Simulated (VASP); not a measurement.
# ZrMoC2 (R-3m) in VASP: single point with r2SCAN

Aim: the single point of ZrMoC2 with r2SCAN.

All numbers are computed with VASP 6.6.1; they aren't measurements. Logs are shortened: lines on timing, memory, paths and dates and some standing lists are left out, and cuts for length are marked.

## Step 1: The cell of the first run

Symmetry: R-3m, No. 166, trigonal system. The conventional cell has a = 3.157 Å, b = 3.157 Å, c = 15.520 Å, α = 90.00°, β = 90.00°, γ = 120.00°. Zr (site symmetry -3m) has 6 C at 2.28 Å within 3.0 Å. Mo (site symmetry -3m) has 6 C at 2.19 Å within 2.9 Å. Within 2.9 Å of C (site symmetry 3m) lie 3 Mo at 2.19 Å and 3 Zr at 2.28 Å.

## Step 2: Single point, r2SCAN (volume scaled by 0.97, then relaxed in part)

File POSCAR:

```
ZrMoC2
1.0
    1.5784968355      0.9113455728      5.1732456797
   -1.5784968355      0.9113455728      5.1732456797
    0.0000000000     -1.8226911457      5.1732456797
Zr Mo C
1 1 2
Direct
    0.5000000000      0.5000000000      0.5000000000
    0.0000000000      0.0000000000      0.0000000000
    0.2551053295      0.2551053295      0.2551053295
    0.7448946705      0.7448946705      0.7448946705
```

File INCAR.step1:

```
  PREC = Accurate
  ENCUT = 520
  ISMEAR = 0
  SIGMA = 0.1
  LREAL = False
  LASPH = True
  NELM = 80
  NBANDS = 25
  GGA = PE
  ALGO = Normal
  EDIFF = 1E-4
  LWAVE = True
  LCHARG = False
```

File INCAR.step2:

```
  PREC = Accurate
  ENCUT = 520
  EDIFF = 1E-6
  ISMEAR = 0
  SIGMA = 0.1
  LREAL = False
  LASPH = True
  NELM = 80
  ALGO = Normal
  ISIF = 2
  LWAVE = False
  LCHARG = True
  METAGGA = R2SCAN
  LMIXTAU = True
  LELF = True
  LVHAR = True
  NBANDS = 25
  ISTART = 1
```

File KPOINTS:

```
Automatic mesh
0
Gamma
  15 15 15
```

Potentials or basis: VASP PAW PBE potentials, release 64 (Zr_sv, Mo_sv, C).

On the command line:

```
cat potpaw_PBE.64/Zr_sv/POTCAR potpaw_PBE.64/Mo_sv/POTCAR potpaw_PBE.64/C/POTCAR > POTCAR
cp INCAR.step1 INCAR
mpirun -np 1 vasp_std > vasp.out
cp INCAR.step2 INCAR
mpirun -np 1 vasp_std > vasp.out
```

OUTCAR:

```text
PREC = Accurate
   ENCUT = 520
   EDIFF = 1E-6
   ISMEAR = 0
   LREAL = False
   LASPH = True
   NELM = 80
   ISIF = 2
   METAGGA = R2SCAN
   ISTART = 1

 ion  position               nearest neighbor table
   1  0.500  0.500  0.500-   3 2.28   4 2.28   3 2.28   3 2.28   4 2.28   4 2.28   2 3.16   2 3.16
                             2 3.16   2 3.16   2 3.16   2 3.16
   2  0.000  0.000  0.000-   4 2.19   3 2.19   4 2.19   4 2.19   3 2.19   3 2.19   1 3.16   1 3.16
                             1 3.16   1 3.16   1 3.16   1 3.16
   3  0.255  0.255  0.255-   2 2.19   2 2.19   2 2.19   1 2.28   1 2.28   1 2.28
   4  0.745  0.745  0.745-   2 2.19   2 2.19   2 2.19   1 2.28   1 2.28   1 2.28

  LATTYP: Found a trigonal (rhomboedric) cell.
 ALAT       =     5.4849497605
 COS(alpha) =     0.8343573695

  Lattice vectors:

 A1 = (   1.5784968355,   0.9113455728,   5.1732456797)
 A2 = (  -1.5784968355,   0.9113455728,   5.1732456797)
 A3 = (   0.0000000000,  -1.8226911457,   5.1732456797)

Analysis of symmetry for initial positions (statically):
=====================================================================
 Subroutine PRICEL returns:
 Original cell was already a primitive cell.

 Routine SETGRP: Setting up the symmetry group for a
 trigonal (rhombohedral) supercell.

 Subroutine GETGRP returns: Found 12 space group operations
 (whereof 12 operations were pure point group operations)
 out of a pool of 12 trial point group operations.

The static configuration has the point symmetry D_3d.

Analysis of symmetry for dynamics (positions and initial velocities):
=====================================================================
 Subroutine PRICEL returns:
 Original cell was already a primitive cell.

 Routine SETGRP: Setting up the symmetry group for a
 trigonal (rhombohedral) supercell.

 Subroutine GETGRP returns: Found 12 space group operations
 (whereof 12 operations were pure point group operations)
 out of a pool of 12 trial point group operations.

The dynamic configuration has the point symmetry D_3d.

 Subroutine INISYM returns: Found 12 space group operations
 (whereof 12 operations are pure point group operations),
 and found     1 'primitive' translations

----------------------------------------------------------------------------------------

                                     Primitive cell

  volume of cell :      44.6520

  direct lattice vectors                    reciprocal lattice vectors
[... 86 lines left out ...]
   LNONCOLLINEAR =      F non collinear calculations
   LSORBIT =      F    spin-orbit coupling
   LASPH  =      T    aspherical Exc in radial PAW
   ENCUT  =  520.0 eV  38.22 Ry    6.18 a.u.  10.20 10.20 10.20*2*pi/ulx,y,z
   NELM   =     80;   NELMIN=  2; NELMDL=  0     # of ELM steps
   EDIFF  = 0.1E-05   stopping-criterion for ELM
   LREAL  =      F    real-space projection
   EDIFFG = 0.1E-04   stopping-criterion for IOM
   NSW    =      0    number of steps for IOM
   IBRION =     -1    ionic relax: 0-MD 1-quasi-New 2-CG
   NFREE  =      0    steps in history (QN), initial steepest desc. (CG)
   ISIF   =      2    stress and relaxation
   ISYM   =      2    0-nonsym 1-usesym 2-fastsym
   POTIM  = 0.5000    time-step for ionic-motion
   TEBEG  =    0.0;   TEEND  =   0.0 temperature during run
   PSTRESS=    0.0 pullay stress
   NELECT =      34.0000    total number of electrons
   NUPDOWN=      -1.0000    fix difference up-down
   EMIN   =  10.00;   EMAX   =-10.00  energy-range for DOS
   EFERMI =   0.00;   METHOD = LEGACY
   ISMEAR =     0;   SIGMA  =   0.10  broadening in eV -4-tet -1-fermi 0-gaus
   EFERMI_NEDOS =   21; number of points for ismear=-14 and -15
   IALGO  =     38    algorithm
   IMIX   =      4    mixing-type and parameters
     AMIX     =   0.40;   BMIX     =  1.00
     AMIX_MAG =   1.60;   BMIX_MAG =  1.00
  volume/ion in A,a.u.               =      11.16        75.33
  Fermi-wavevector in a.u.,A,eV,Ry     =   1.494930  2.825007 30.406499  2.234815
  Thomas-Fermi vector in A             =   2.607140
   LORBIT       =      0    0 simple, 1 ext, 2 COOP (PROOUT), +10 PAW based schemes
   METAGGA = R2SCAN    functional components
   LHFCALC =     F    Hartree Fock is set to
   AEXX    =    0.0000 exact exchange contribution
   IVDW    =     0    specifies the selected vdW correction
   LEPSILON=     F    determine dielectric tensor
   LRPA    =     F    only Hartree local field effects (RPA)
 non-spin polarized calculation
 Gauss-broadening in eV      SIGMA  =   0.10
  energy-cutoff  :      520.00
  volume of cell :       44.65
 maximum number of plane-waves:      1219
 NGX is ok and might be reduce to    42
   NGX = 21   NGY = 21   NGZ = 21

 number of electron      34.0000000 magnetization

 Free energy of the ion-electron system (eV)
  ---------------------------------------------------
  ext. energy  EPLUGINS =         0.00000000
  ---------------------------------------------------
  free energy    TOTEN  =       -70.64340400 eV

  energy without entropy =      -70.63712601  energy(sigma->0) =      -70.64026500

 E-fermi :  12.1259     XC(G=0): -13.9901

 val. band max:       12.1231969073   @ k =  -0.4667   0.2667   0.0000
 cond. band min:      12.1310749185   @ k =  -0.1333  -0.1333   0.0667
 fundamental gap:      0.0078780112
 Fermi energy:        12.1258722798

 k-point     1 :       0.0000    0.0000    0.0000
  band No.  band energies     occupation
      1     -51.7553      2.00000
      2     -38.3756      2.00000
      3     -25.1111      2.00000
      4     -24.9696      2.00000
      5     -24.9696      2.00000
      6     -16.0119      2.00000
[... 661 lines left out ...]
     24      16.8546      0.00000
     25      19.6090      0.00000

 [... further k-points ...]
[... 5 lines left out ...]
  --------------------------------------------------------------------------------------
  -------------------------------------------------------------------------------------
  Total        2.7765627      2.7765627      2.8018079      0.0000000     -0.0000000      0.0000000
  in kB       99.6269673     99.6269673    100.5328010      0.0000000     -0.0000000      0.0000000
  external PRESSURE =      99.9289118 kB  Pullay stress =       0.0000000 kB

 VOLUME and BASIS-vectors are now :
 -----------------------------------------------------------------------------
  energy-cutoff  :      520.00
  volume of cell :       44.65
      direct lattice vectors                 reciprocal lattice vectors
     1.578496835  0.911345573  5.173245680     0.316757049  0.182879768  0.064434081
    -1.578496835  0.911345573  5.173245680    -0.316757049  0.182879768  0.064434081
     0.000000000 -1.822691146  5.173245680     0.000000000 -0.365759535  0.064434081

 POSITION                                       TOTAL-FORCE (eV/Angst)
 -----------------------------------------------------------------------------------
      0.00000     -0.00000      7.75987        -0.000000      0.000000      0.000000
      0.00000      0.00000      0.00000         0.000000      0.000000      0.000000
      0.00000     -0.00000      3.95917         0.000000      0.000000     -0.023969
      0.00000     -0.00000     11.56057         0.000000     -0.000000      0.023969
 -----------------------------------------------------------------------------------
    total drift:                                0.000000      0.000000     -0.000000

  FREE ENERGIE OF THE ION-ELECTRON SYSTEM (eV)
  ---------------------------------------------------
  free  energy   TOTEN  =       -70.6434040012 eV

  energy  without entropy=      -70.6371260073  energy(sigma->0) =      -70.64026500
```

OUTCAR.step1:

```text
PREC = Accurate
   ENCUT = 520
   ISMEAR = 0
   LREAL = False
   LASPH = True
[... 903 lines left out ...]
      0.00000     -0.00000      7.75987        -0.000000      0.000000      0.000000
      0.00000      0.00000      0.00000         0.000000     -0.000000     -0.000000
      0.00000     -0.00000      3.95917         0.000000     -0.000000      0.012595
      0.00000     -0.00000     11.56057         0.000000      0.000000     -0.012595
 -----------------------------------------------------------------------------------
    total drift:                                0.000000      0.000000     -0.000000

  FREE ENERGIE OF THE ION-ELECTRON SYSTEM (eV)
  ---------------------------------------------------
  free  energy   TOTEN  =       -39.4888759150 eV

  energy  without entropy=      -39.4824228128  energy(sigma->0) =      -39.48564936
```

Run time: 31 min. Hardware: 1 thread of AMD EPYC 9R45 (Zen 5), shared host; peak memory 0.54 GiB.

What came out:

```yaml
Free_energy: -70.6434 eV
Pressure: 10.0 GPa
Largest_force: 0.024 eV/Å
Band_gap_on_the_k_mesh: zero (band 17 reaches 12.65 eV, above the bottom of band 18 at 11.04 eV)
```

Forces in eV/Å, atoms in the order of the input:
```
Zr   0.000  0.000  0.000
Mo   0.000  0.000  0.000
C    0.000  0.000 -0.024
C    0.000  0.000  0.024
```

Levels at points of the mesh, in eV from the Fermi level:
```csv
k point,band 15,band 16,band 17,band 18,band 19,band 20
"(0.00, 0.00, 0.00)",-1.43,-1.09,-0.12,-0.12,-0.12,0.75
```

Caveat: the PAW data sets were made with another functional, which shifts forces and pressure a little.
